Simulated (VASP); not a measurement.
# NiS (P6_3/mmc) in VASP: single point with PBE

Aim: the single point of NiS with PBE.

All numbers are computed with VASP 6.6.1; they aren't measurements. Logs are shortened: lines on timing, memory, paths and dates and some standing lists are left out, and cuts for length are marked.

### 1 Starting point

The structure is hexagonal, space group P6_3/mmc (No. 194). The conventional cell has a = 3.425 Å, b = 3.425 Å, c = 5.340 Å, α = 90.00°, β = 90.00°, γ = 120.00°. Ni (site symmetry -3m) has 6 S at 2.39 Å and 2 Ni at 2.67 Å as nearest neighbours. S (site symmetry -6m2) has 6 Ni at 2.39 Å as nearest neighbours.

### 2 Single point, PBE

Input file INCAR:

```
ALGO     = Fast           # electronic algorithm
EDIFF    = 1E-6           # SCF threshold, eV
ENCUT    = 520            # plane-wave cutoff, eV
GGA      = PE             # functional
ISIF     = 2              # what is computed and relaxed
ISMEAR   = 0              # smearing method
LASPH    = True           # aspherical terms in the spheres
LCHARG   = False          # write CHGCAR
LREAL    = False          # projectors in reciprocal space
LWAVE    = False          # write WAVECAR
NBANDS   = 24             # bands
NELM     = 60             # most SCF steps
PREC     = Accurate       # precision mode
SIGMA    = 0.02           # smearing width, eV
```

Input file KPOINTS:

```
k-points
0
Gamma
  16 16 10
```

Input file POSCAR:

```
NiS
1.0
    3.4250000000      0.0000000000      0.0000000000
   -1.7125000000      2.9661370080      0.0000000000
    0.0000000000      0.0000000000      5.3400000000
Ni S
2 2
Direct
    0.0000000000      0.0000000000      0.0000000000
    0.0000000000      0.0000000000      0.5000000000
    0.3333333333      0.6666666667      0.2500000000
    0.6666666667      0.3333333333      0.7500000000
```

Potentials or basis: VASP PAW PBE potentials, release 64 (Ni, S).

Started as:

```
$ cat potpaw_PBE.64/Ni/POTCAR potpaw_PBE.64/S/POTCAR > POTCAR
$ mpirun -np 1 vasp_std > vasp.out
```

OUTCAR:

```text
EDIFF = 1E-6
   ENCUT = 520
   GGA = PE
   ISIF = 2
   ISMEAR = 0
   LASPH = True
   LREAL = False
   NELM = 60
   PREC = Accurate

 ion  position               nearest neighbor table
   1  0.000  0.000  0.000-   3 2.39   4 2.39   4 2.39   3 2.39   4 2.39   3 2.39   2 2.67   2 2.67

   2  0.000  0.000  0.500-   3 2.39   4 2.39   4 2.39   3 2.39   4 2.39   3 2.39   1 2.67   1 2.67

   3  0.333  0.667  0.250-   1 2.39   2 2.39   1 2.39   2 2.39   1 2.39   2 2.39
   4  0.667  0.333  0.750-   1 2.39   2 2.39   1 2.39   2 2.39   1 2.39   2 2.39

  LATTYP: Found a hexagonal cell.
 ALAT       =     3.4250000000
 C/A-ratio  =     1.5591240876

  Lattice vectors:

 A1 = (   3.4250000000,   0.0000000000,   0.0000000000)
 A2 = (  -1.7125000000,   2.9661370080,   0.0000000000)
 A3 = (   0.0000000000,   0.0000000000,   5.3400000000)

Analysis of symmetry for initial positions (statically):
=====================================================================
 Subroutine PRICEL returns:
 Original cell was already a primitive cell.

 Routine SETGRP: Setting up the symmetry group for a
 hexagonal supercell.

 Subroutine GETGRP returns: Found 24 space group operations
 (whereof 12 operations were pure point group operations)
 out of a pool of 24 trial point group operations.

The static configuration has the point symmetry D_3d.
 The point group associated with its full space group is D_6h.

Analysis of symmetry for dynamics (positions and initial velocities):
=====================================================================
 Subroutine PRICEL returns:
 Original cell was already a primitive cell.

 Routine SETGRP: Setting up the symmetry group for a
 hexagonal supercell.

 Subroutine GETGRP returns: Found 24 space group operations
 (whereof 12 operations were pure point group operations)
 out of a pool of 24 trial point group operations.

The dynamic configuration has the point symmetry D_3d.
 The point group associated with its full space group is D_6h.

 Subroutine INISYM returns: Found 24 space group operations
 (whereof 12 operations are pure point group operations),
 and found     1 'primitive' translations

----------------------------------------------------------------------------------------

                                     Primitive cell

  volume of cell :      54.2492

  direct lattice vectors                    reciprocal lattice vectors
     3.425000000  0.000000000  0.000000000     0.291970803  0.168569422  0.000000000
    -1.712500000  2.966137008  0.000000000     0.000000000  0.337138843  0.000000000
     0.000000000  0.000000000  5.340000000     0.000000000  0.000000000  0.187265918

  length of vectors
     3.425000000  3.425000000  5.340000000     0.337138843  0.337138843  0.187265918

  position of ions in fractional coordinates (direct lattice)
     0.000000000  0.000000000  0.000000000
     0.000000000  0.000000000  0.500000000
     0.333333333  0.666666667  0.250000000
     0.666666667  0.333333333  0.750000000

  ion indices of the primitive-cell ions
   primitive index   ion index
                 1           1
                 2           2
                 3           3
                 4           4

----------------------------------------------------------------------------------------

 KPOINTS: k-points

Automatic generation of k-mesh.
 Grid dimensions read from file:
 generate k-points for:   16   16   10

 Generating k-lattice:

  Cartesian coordinates                     Fractional coordinates (reciprocal lattice)
     0.018248175  0.010535589  0.000000000     0.062500000  0.000000000  0.000000000
     0.000000000  0.021071178  0.000000000     0.000000000  0.062500000  0.000000000
     0.000000000  0.000000000  0.018726592     0.000000000  0.000000000  0.100000000

  Length of vectors
     0.021071178  0.021071178  0.018726592

  Shift w.r.t. Gamma in fractional coordinates (k-lattice)
     0.000000000  0.000000000  0.000000000

 Subroutine IBZKPT returns following result:
 ===========================================

 Found    180 irreducible k-points:

 Following reciprocal coordinates:
            Coordinates               Weight
  0.000000  0.000000  0.000000      1.000000
  0.062500  0.000000  0.000000      6.000000
  0.125000  0.000000  0.000000      6.000000
  0.187500  0.000000  0.000000      6.000000
  0.250000  0.000000  0.000000      6.000000
  0.312500  0.000000  0.000000      6.000000
[... 16 lines left out ...]
  0.187500  0.187500  0.000000      6.000000
  0.250000  0.187500  0.000000     12.000000
 [... further k-points ...]
   k-points           NKPTS =    180   k-points in BZ     NKDIM =    180   number of bands    NBANDS=     24
   number of dos      NEDOS =    301   number of ions     NIONS =      4
   total plane-waves  NPLWV =  31360
   dimension x,y,z NGX =    28 NGY =   28 NGZ =   40
   dimension x,y,z NGXF=    56 NGYF=   56 NGZF=   80
   ions per type =               2   2
   NGX,Y,Z   is equivalent  to a cutoff of  13.59, 13.59, 12.45 a.u.
   NGXF,Y,Z  is equivalent  to a cutoff of  27.18, 27.18, 24.91 a.u.
 SYSTEM =  unknown system
   PREC   = accura    normal or accurate (medium, high low for compatibility)
   ISTART =      0    job   : 0-new  1-cont  2-samecut
   ICHARG =      2    charge: 1-file 2-atom 10-const
   ISPIN  =      1    spin polarized calculation?
   LNONCOLLINEAR =      F non collinear calculations
   LSORBIT =      F    spin-orbit coupling
   LASPH  =      T    aspherical Exc in radial PAW
   ENCUT  =  520.0 eV  38.22 Ry    6.18 a.u.   6.37  6.37  9.93*2*pi/ulx,y,z
   NELM   =     60;   NELMIN=  2; NELMDL= -5     # of ELM steps
   EDIFF  = 0.1E-05   stopping-criterion for ELM
   LREAL  =      F    real-space projection
   EDIFFG = 0.1E-04   stopping-criterion for IOM
   NSW    =      0    number of steps for IOM
   IBRION =     -1    ionic relax: 0-MD 1-quasi-New 2-CG
   NFREE  =      0    steps in history (QN), initial steepest desc. (CG)
   ISIF   =      2    stress and relaxation
   ISYM   =      2    0-nonsym 1-usesym 2-fastsym
   POTIM  = 0.5000    time-step for ionic-motion
   TEBEG  =    0.0;   TEEND  =   0.0 temperature during run
   PSTRESS=    0.0 pullay stress
   NELECT =      32.0000    total number of electrons
   NUPDOWN=      -1.0000    fix difference up-down
   EMIN   =  10.00;   EMAX   =-10.00  energy-range for DOS
   EFERMI =   0.00;   METHOD = LEGACY
   ISMEAR =     0;   SIGMA  =   0.02  broadening in eV -4-tet -1-fermi 0-gaus
   EFERMI_NEDOS =   21; number of points for ismear=-14 and -15
   IALGO  =     68    algorithm
   IMIX   =      4    mixing-type and parameters
     AMIX     =   0.40;   BMIX     =  1.00
     AMIX_MAG =   1.60;   BMIX_MAG =  1.00
  volume/ion in A,a.u.               =      13.56        91.52
  Fermi-wavevector in a.u.,A,eV,Ry     =   1.372968  2.594534 25.647549  1.885042
  Thomas-Fermi vector in A             =   2.498527
   LORBIT       =      0    0 simple, 1 ext, 2 COOP (PROOUT), +10 PAW based schemes
   GGA     = PE    functional components
   LHFCALC =     F    Hartree Fock is set to
   AEXX    =    0.0000 exact exchange contribution
   IVDW    =     0    specifies the selected vdW correction
   LEPSILON=     F    determine dielectric tensor
   LRPA    =     F    only Hartree local field effects (RPA)
 non-spin polarized calculation
 RMM-DIIS sequential band-by-band and
 Gauss-broadening in eV      SIGMA  =   0.02
  energy-cutoff  :      520.00
  volume of cell :       54.25
 maximum number of plane-waves:      1484
 NGX is ok and might be reduce to    28
   NGX = 13   NGY = 13   NGZ = 19

 number of electron      31.9999985 magnetization

 Free energy of the ion-electron system (eV)
  ---------------------------------------------------
  ext. energy  EPLUGINS =         0.00000000
  ---------------------------------------------------
  free energy    TOTEN  =       -20.28075000 eV

  energy without entropy =      -20.28018519  energy(sigma->0) =      -20.28046760

 E-fermi :   8.5701     XC(G=0): -11.7545

 val. band max:        8.5685845373   @ k =   0.1875   0.0625   0.1000
 cond. band min:       8.5739607043   @ k =   0.1875   0.0625   0.4000
 fundamental gap:      0.0053761669
 Fermi energy:         8.5700930605

 k-point     1 :       0.0000    0.0000    0.0000
  band No.  band energies     occupation
      1      -7.1689      2.00000
      2      -4.9190      2.00000
      3       0.8583      2.00000
      4       3.8558      2.00000
      5       3.8558      2.00000
      6       5.4513      2.00000
[... 16 lines left out ...]
     23      18.7772      0.00000
     24      19.3511      0.00000

 k-point     2 :       0.0625    0.0000    0.0000
  band No.  band energies     occupation
      1      -7.1214      2.00000
      2      -4.9033      2.00000
      3       0.9166      2.00000
      4       3.8124      2.00000
      5       3.8608      2.00000
      6       5.3944      2.00000
[... 16 lines left out ...]
     23      18.2812      0.00000
     24      18.6889      0.00000

 k-point     3 :       0.1250    0.0000    0.0000
  band No.  band energies     occupation
      1      -6.9807      2.00000
      2      -4.8593      2.00000
      3       1.0895      2.00000
      4       3.6826      2.00000
      5       3.8745      2.00000
      6       5.0291      2.00000
[... 16 lines left out ...]
     23      16.8649      0.00000
     24      17.7553      0.00000
[... 514 lines left out ...]
 k-point    23 :       0.1875    0.1875    0.0000
  band No.  band energies     occupation
      1      -6.0214      2.00000
      2      -4.6599      2.00000
      3       2.3014      2.00000
      4       2.6395      2.00000
      5       2.9961      2.00000
      6       3.6314      2.00000
[... 16 lines left out ...]
     23      15.9576      0.00000
     24      16.3742      0.00000

 k-point    24 :       0.2500    0.1875    0.0000
  band No.  band energies     occupation
      1      -5.6831      2.00000
      2      -4.6428      2.00000
      3       2.0291      2.00000
      4       2.7473      2.00000
      5       2.8642      2.00000
      6       3.4686      2.00000
[... 16 lines left out ...]
     23      16.5672      0.00000
     24      17.0776      0.00000

 [... further k-points ...]
[... 5 lines left out ...]
  --------------------------------------------------------------------------------------
  -------------------------------------------------------------------------------------
  Total       -0.1671032     -0.1671032     -1.3843709      0.0000000     -0.0000000      0.0000000
  in kB       -4.9351716     -4.9351716    -40.8855638      0.0000000     -0.0000000      0.0000000
  external PRESSURE =     -16.9186357 kB  Pullay stress =       0.0000000 kB

 VOLUME and BASIS-vectors are now :
 -----------------------------------------------------------------------------
  energy-cutoff  :      520.00
  volume of cell :       54.25
      direct lattice vectors                 reciprocal lattice vectors
     3.425000000  0.000000000  0.000000000     0.291970803  0.168569422  0.000000000
    -1.712500000  2.966137008  0.000000000     0.000000000  0.337138843  0.000000000
     0.000000000  0.000000000  5.340000000     0.000000000  0.000000000  0.187265918

 POSITION                                       TOTAL-FORCE (eV/Angst)
 -----------------------------------------------------------------------------------
      0.00000      0.00000      0.00000        -0.000000      0.000000      0.000000
      0.00000      0.00000      2.67000        -0.000000      0.000000      0.000000
     -0.00000      1.97742      1.33500        -0.000000      0.000000      0.000000
      1.71250      0.98871      4.00500         0.000000      0.000000      0.000000
 -----------------------------------------------------------------------------------
    total drift:                               -0.000000     -0.000000     -0.000000

  FREE ENERGIE OF THE ION-ELECTRON SYSTEM (eV)
  ---------------------------------------------------
  free  energy   TOTEN  =       -20.2807500003 eV

  energy  without entropy=      -20.2801851905  energy(sigma->0) =      -20.28046760
```

Run time: 92 s. Hardware: 1 thread of Intel Xeon 6975P-C (Granite Rapids), shared host; peak memory 0.32 GiB.

Results:

* Free energy: -20.2808 eV
* Pressure: -1.7 GPa
* Band gap on the k mesh: none (metal or under the smearing width)

Levels at points of the mesh, in eV from the Fermi level:
| k point | band 13 | band 14 | band 15 | band 16 | band 17 | band 18 | band 19 | band 20 |
| --- | --- | --- | --- | --- | --- | --- | --- | --- |
| (0.00, 0.00, 0.00) | -1.46 | -1.46 | -0.95 | -0.46 | 1.51 | 1.51 | 3.73 | 4.35 |
| (0.50, 0.00, 0.00) | -1.66 | -1.42 | -1.24 | -0.73 | 0.60 | 1.57 | 4.60 | 4.86 |
| (0.00, 0.00, 0.50) | -1.55 | -1.55 | 0.56 | 0.56 | 0.56 | 0.56 | 5.35 | 5.35 |
| (0.50, 0.00, 0.50) | -1.48 | -1.48 | -0.33 | -0.33 | 0.38 | 0.38 | 3.55 | 3.55 |

Caveat: the run has no spin polarisation. Spin polarisation is off, so any magnetic state and its effect on volume and gap are missing.
